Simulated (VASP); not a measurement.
# MnCoGe (P6_3/mmc) in VASP: further runs

The runs below take MnCoGe through single point, with LDA, PBEsol+D3(BJ).

Program: VASP 6.6.1. These are calculated values, not measurements. Logs are shortened: lines on timing, memory, paths and dates and some standing lists are left out, and cuts for length are marked.

## 1. The cell of the first run

Symmetry: P6_3/mmc, No. 194, hexagonal system. The conventional cell has a = 3.975 Å, b = 3.975 Å, c = 4.950 Å, α = 90.00°, β = 90.00°, γ = 120.00°. Mn (site symmetry -3m) has 2 Mn at 2.48 Å and 6 Co at 2.61 Å and 6 Ge at 2.61 Å within 3.3 Å. Co (site symmetry -6m2) has 5 Ge at 2.29 to 2.48 Å and 6 Mn at 2.61 Å within 3.0 Å. Within 3.0 Å of Ge (site symmetry -6m2) lie 5 Co at 2.29 to 2.48 Å and 6 Mn at 2.61 Å.

## 2. Single point, LDA, collinear spin, ferromagnetic start

Contents of INCAR:

```
  PREC = Accurate
  ENCUT = 520
  EDIFF = 1E-6
  ISMEAR = -1
  SIGMA = 0.1
  LREAL = F
  LASPH = T
  NELM = 150
  ALGO = Normal
  ISIF = 2
  LWAVE = F
  LCHARG = T
  ISPIN = 2
  MAGMOM = 4 4 2.5 2.5 0 0
  LORBIT = 11
  LMAXMIX = 4
  GGA = CA
  LELF = T
  LVHAR = T
  NBANDS = 49
```

Contents of KPOINTS:

```
Automatic mesh
0
Gamma
  8 8 6
```

Contents of POSCAR:

```
MnCoGe
1.0
    3.9749321904      0.0000000000      0.0000000000
   -1.9874660952      3.4423922552      0.0000000000
    0.0000000000      0.0000000000      4.9502117817
Mn Co Ge
2 2 2
Direct
    0.0000000000      0.0000000000      0.0000000000
    0.0000000000      0.0000000000      0.5000000000
    0.3333333333      0.6666666667      0.7500000000
    0.6666666667      0.3333333333      0.2500000000
    0.6666666667      0.3333333333      0.7500000000
    0.3333333333      0.6666666667      0.2500000000
```

Potentials or basis: VASP PAW LDA potentials, release 64 (Mn_pv, Co, Ge_d).

Started as:

```console
> cat potpaw_LDA.64/Mn_pv/POTCAR potpaw_LDA.64/Co/POTCAR potpaw_LDA.64/Ge_d/POTCAR > POTCAR
> mpirun -np 1 vasp_std > vasp.out
```

OUTCAR:

```text
PREC = Accurate
   ENCUT = 520
   EDIFF = 1E-6
   ISMEAR = -1
   LREAL = F
   LASPH = T
   NELM = 150
   ISIF = 2
   ISPIN = 2
   LORBIT = 11
   GGA = CA

 ion  position               nearest neighbor table
   1  0.000  0.000  0.000-   2 2.48   2 2.48   4 2.61   5 2.61   6 2.61   3 2.61   3 2.61   6 2.61
                             4 2.61   5 2.61   4 2.61   5 2.61   3 2.61   6 2.61
   2  0.000  0.000  0.500-   1 2.48   1 2.48   4 2.61   5 2.61   6 2.61   3 2.61   3 2.61   6 2.61
                             4 2.61   5 2.61   4 2.61   5 2.61   3 2.61   6 2.61
   3  0.333  0.667  0.750-   5 2.29   5 2.29   5 2.29   6 2.48   6 2.48   1 2.61   2 2.61   2 2.61
                             1 2.61   2 2.61   1 2.61
   4  0.667  0.333  0.250-   6 2.29   6 2.29   6 2.29   5 2.48   5 2.48   1 2.61   2 2.61   1 2.61
                             2 2.61   1 2.61   2 2.61
   5  0.667  0.333  0.750-   3 2.29   3 2.29   3 2.29   4 2.48   4 2.48   1 2.61   2 2.61   1 2.61
                             2 2.61   1 2.61   2 2.61
   6  0.333  0.667  0.250-   4 2.29   4 2.29   4 2.29   3 2.48   3 2.48   1 2.61   2 2.61   2 2.61
                             1 2.61   2 2.61   1 2.61

  LATTYP: Found a hexagonal cell.
 ALAT       =     3.9749321904
 C/A-ratio  =     1.2453575419

  Lattice vectors:

 A1 = (   3.9749321904,   0.0000000000,   0.0000000000)
 A2 = (  -1.9874660952,   3.4423922552,   0.0000000000)
 A3 = (   0.0000000000,   0.0000000000,   4.9502117817)

Analysis of symmetry for initial positions (statically):
=====================================================================
 Subroutine PRICEL returns:
 Original cell was already a primitive cell.

 Routine SETGRP: Setting up the symmetry group for a
 hexagonal supercell.

 Subroutine GETGRP returns: Found 24 space group operations
 (whereof 12 operations were pure point group operations)
 out of a pool of 24 trial point group operations.

The static configuration has the point symmetry D_3d.
 The point group associated with its full space group is D_6h.

Analysis of symmetry for dynamics (positions and initial velocities):
=====================================================================
 Subroutine PRICEL returns:
 Original cell was already a primitive cell.

 Routine SETGRP: Setting up the symmetry group for a
 hexagonal supercell.

 Subroutine GETGRP returns: Found 24 space group operations
 (whereof 12 operations were pure point group operations)
 out of a pool of 24 trial point group operations.

The dynamic configuration has the point symmetry D_3d.
 The point group associated with its full space group is D_6h.

Analysis of structural, dynamic, and magnetic symmetry:
=====================================================================
 Subroutine PRICEL returns:
 Original cell was already a primitive cell.

[... 160 lines left out ...]
  ext. energy  EPLUGINS =         0.00000000
  ---------------------------------------------------
  free energy    TOTEN  =       -48.14900241 eV

  energy without entropy =      -47.97929120  energy(sigma->0) =      -48.06414680

 E-fermi :  10.8335     XC(G=0): -13.9852

 val. band max:       10.8236520956   @ k =   0.1250   0.1250   0.1667
 cond. band min:      10.8505201718   @ k =   0.3750  -0.0000   0.3333
 fundamental gap:      0.0268680761
 Fermi energy:        10.8335389774

 spin component 1

 k-point     1 :       0.0000    0.0000    0.0000
  band No.  band energies     occupation
      1     -37.7524      1.00000
      2     -37.7524      1.00000
      3     -37.7177      1.00000
      4     -37.7066      1.00000
      5     -37.7066      1.00000
      6     -37.3062      1.00000
[... 1213 lines left out ...]
     47      19.4019      0.00000
     48      20.3422      0.00000

 [... further k-points ...]

 spin component 2

 k-point     1 :       0.0000    0.0000    0.0000
  band No.  band energies     occupation
      1     -35.8830      1.00000
      2     -35.5974      1.00000
      3     -35.5974      1.00000
      4     -35.5467      1.00000
      5     -35.5467      1.00000
      6     -35.4416      1.00000
[... 1213 lines left out ...]
     47      19.7371      0.00000
     48      20.5801      0.00000

 [... further k-points ...]

 [bands above 48 left out]

------------------------ aborting loop because EDIFF is reached ----------------------------------------

  FORCE on cell =-STRESS in cart. coord.  units (eV):
  Direction    XX          YY          ZZ          XY          YZ          ZX
  --------------------------------------------------------------------------------------
  -------------------------------------------------------------------------------------
  Total        0.0228193      0.0228193     -0.1806800      0.0000000      0.0000000      0.0000000
  in kB        0.5397588      0.5397588     -4.2737280      0.0000000      0.0000000      0.0000000
  external PRESSURE =      -1.0647368 kB  Pullay stress =       0.0000000 kB

 VOLUME and BASIS-vectors are now :
 -----------------------------------------------------------------------------
  energy-cutoff  :      520.00
  volume of cell :       67.74
      direct lattice vectors                 reciprocal lattice vectors
     3.974932190  0.000000000  0.000000000     0.251576619  0.145247829  0.000000000
    -1.987466095  3.442392255  0.000000000     0.000000000  0.290495657  0.000000000
     0.000000000  0.000000000  4.950211782     0.000000000  0.000000000  0.202011559

 POSITION                                       TOTAL-FORCE (eV/Angst)
 -----------------------------------------------------------------------------------
      0.00000      0.00000      0.00000         0.000000      0.000000     -0.000000
      0.00000      0.00000      2.47511         0.000000      0.000000     -0.000000
     -0.00000      2.29493      3.71266         0.000000     -0.000000     -0.000000
      1.98747      1.14746      1.23755         0.000000      0.000000      0.000000
      1.98747      1.14746      3.71266        -0.000000      0.000000     -0.000000
     -0.00000      2.29493      1.23755         0.000000     -0.000000      0.000000
 -----------------------------------------------------------------------------------
    total drift:                               -0.000000      0.000000     -0.000000

  FREE ENERGIE OF THE ION-ELECTRON SYSTEM (eV)
  ---------------------------------------------------
  free  energy   TOTEN  =       -48.1490024088 eV

  energy  without entropy=      -47.9792911961  energy(sigma->0) =      -48.06414680

 total charge

# of ion       s       p       d       tot
------------------------------------------
    1        0.318   6.331   5.205  11.854
    2        0.318   6.331   5.205  11.854
    3        0.472   0.575   7.565   8.611
    4        0.472   0.575   7.565   8.611
    5        1.102   1.399  10.148  12.648
    6        1.102   1.399  10.148  12.648
--------------------------------------------------
tot          3.783  16.609  45.835  66.226

 magnetization (x)

# of ion       s       p       d       tot
------------------------------------------
    1        0.008   0.016   2.073   2.097
    2        0.008   0.016   2.073   2.097
    3       -0.010  -0.006   0.360   0.344
    4       -0.010  -0.006   0.360   0.344
    5       -0.005  -0.060   0.015  -0.049
    6       -0.005  -0.060   0.015  -0.049
--------------------------------------------------
tot         -0.014  -0.099   4.897   4.784
```

It took 7.5 min on 1 thread of Oxide Virtual Turin-like, shared host; peak memory 0.28 GiB.

Results:

- Free energy: -48.1490 eV
- Pressure: -0.1 GPa
- Net moment: 4.91 μB per cell
- Site moments: Mn +2.10; Co +0.34; Ge -0.05 μB
- Valence electrons inside the program's atomic spheres: Mn 11.85; Co 8.61; Ge 12.65

Levels at points of the mesh, in eV from the Fermi level:
Spin up:
```
           k point  band 35  band 36  band 37  band 38  band 39  band 40  band 41  band 42
(0.00, 0.00, 0.00)    -0.78    -0.49     0.18     0.18     1.45     2.62     3.16     3.50
(0.50, 0.00, 0.00)    -0.96    -0.87    -0.76    -0.64    -0.47     0.13     0.43     1.51
(0.00, 0.00, 0.50)    -0.57    -0.57    -0.57    -0.57     1.92     1.92     3.98     3.98
(0.50, 0.00, 0.50)    -1.08    -1.08    -0.78    -0.78    -0.19    -0.19     1.80     1.80
```
Spin down:
```tsv
k point	band 30	band 31	band 32	band 33	band 34	band 35	band 36	band 37	band 38	band 39
(0.00, 0.00, 0.00)	-1.19	-0.61	-0.15	0.36	0.36	1.06	1.06	1.61	1.61	2.79
(0.50, 0.00, 0.00)	-1.43	-1.37	-0.85	-0.71	-0.63	-0.24	0.41	0.70	0.79	1.15
(0.00, 0.00, 0.50)	-0.14	0.03	0.03	0.03	0.03	0.66	0.66	0.66	0.66	2.13
(0.50, 0.00, 0.50)	-1.29	-1.28	-1.28	-0.05	-0.05	0.39	0.39	0.67	0.67	0.87
```

## 3. Single point, PBEsol+D3(BJ), collinear spin, ferromagnetic start

This run uses another cell than the first one, of 11.38 Å³/atom, 1.008 times its volume.

Contents of INCAR:

```
PREC = Accurate ; ENCUT = 520
EDIFF = 1E-6 ; ISMEAR = -1
SIGMA = 0.1 ; LREAL = False
LASPH = True ; NELM = 150
ALGO = Normal ; ISIF = 2
LWAVE = False ; LCHARG = False
ISPIN = 2 ; MAGMOM = 4 4 2.5 2.5 0 0
LORBIT = 11 ; LMAXMIX = 4
GGA = PS ; IVDW = 12
NBANDS = 49
```

Contents of KPOINTS:

```
regular mesh
0
Gamma
  8 8 6
```

POSCAR: that of step 2 with these lines changed.

```diff
@@ -2,5 +2,5 @@
 1.0
-    3.9749321904      0.0000000000      0.0000000000
-   -1.9874660952      3.4423922552      0.0000000000
-    0.0000000000      0.0000000000      4.9502117817
+    3.9859441649      0.0000000000      0.0000000000
+   -1.9929720825      3.4519289049      0.0000000000
+    0.0000000000      0.0000000000      4.9640580994
 Mn Co Ge
```

Potentials or basis: VASP PAW PBE potentials, release 64 (Mn_pv, Co, Ge_d).

Started as:

```console
> cat potpaw_PBE.64/Mn_pv/POTCAR potpaw_PBE.64/Co/POTCAR potpaw_PBE.64/Ge_d/POTCAR > POTCAR
> mpirun -np 1 vasp_std > vasp.out
```

It took 5.5 min on 1 thread of Oxide Virtual Turin-like, shared host; peak memory 0.32 GiB.

Results (log left out):

| Property | Result |
| --- | --- |
| Free energy | -48.6035 eV |
| Pressure | 0.3 GPa |
| Net moment | 5.41 μB per cell |
| Site moments | Mn +2.35; Co +0.37; Ge -0.07 μB |
| Valence electrons inside the program's atomic spheres | Mn 11.82; Co 8.59; Ge 12.62 |
| Dispersion energy per atom | -0.410 eV |

Stress tensor (GPa, compression positive):
```
0.34 0.00 0.00
0.00 0.34 0.00
0.00 0.00 0.20
```

Levels at points of the mesh, in eV from the Fermi level:
Spin up:
```
           k point  band 35  band 36  band 37  band 38  band 39  band 40  band 41  band 42
(0.00, 0.00, 0.00)    -0.95    -0.56     0.04     0.04     1.26     2.56     3.15     3.38
(0.50, 0.00, 0.00)    -1.03    -1.00    -0.94    -0.85    -0.50    -0.01     0.29     1.40
(0.00, 0.00, 0.50)    -0.65    -0.65    -0.65    -0.65     1.86     1.86     3.86     3.86
(0.50, 0.00, 0.50)    -1.19    -1.19    -0.95    -0.95    -0.29    -0.29     1.66     1.66
```
Spin down:
```
           k point  band 29  band 30  band 31  band 32  band 33  band 34  band 35  band 36  band 37  band 38
(0.00, 0.00, 0.00)    -1.18    -1.18    -0.52    -0.14     0.52     0.52     1.29     1.29     1.77     1.77
(0.50, 0.00, 0.00)    -1.42    -1.42    -1.27    -0.76    -0.62    -0.61    -0.25     0.56     0.85     1.02
(0.00, 0.00, 0.50)    -0.06    -0.06     0.08     0.08     0.08     0.08     0.85     0.85     0.85     0.85
(0.50, 0.00, 0.50)    -1.25    -1.25    -1.24    -1.24     0.05     0.05     0.59     0.59     0.83     0.83
```

Caveat: the PAW data sets were made with another functional, which shifts forces and pressure a little; pairwise dispersion overbinds metals, which lowers pressure and volume.
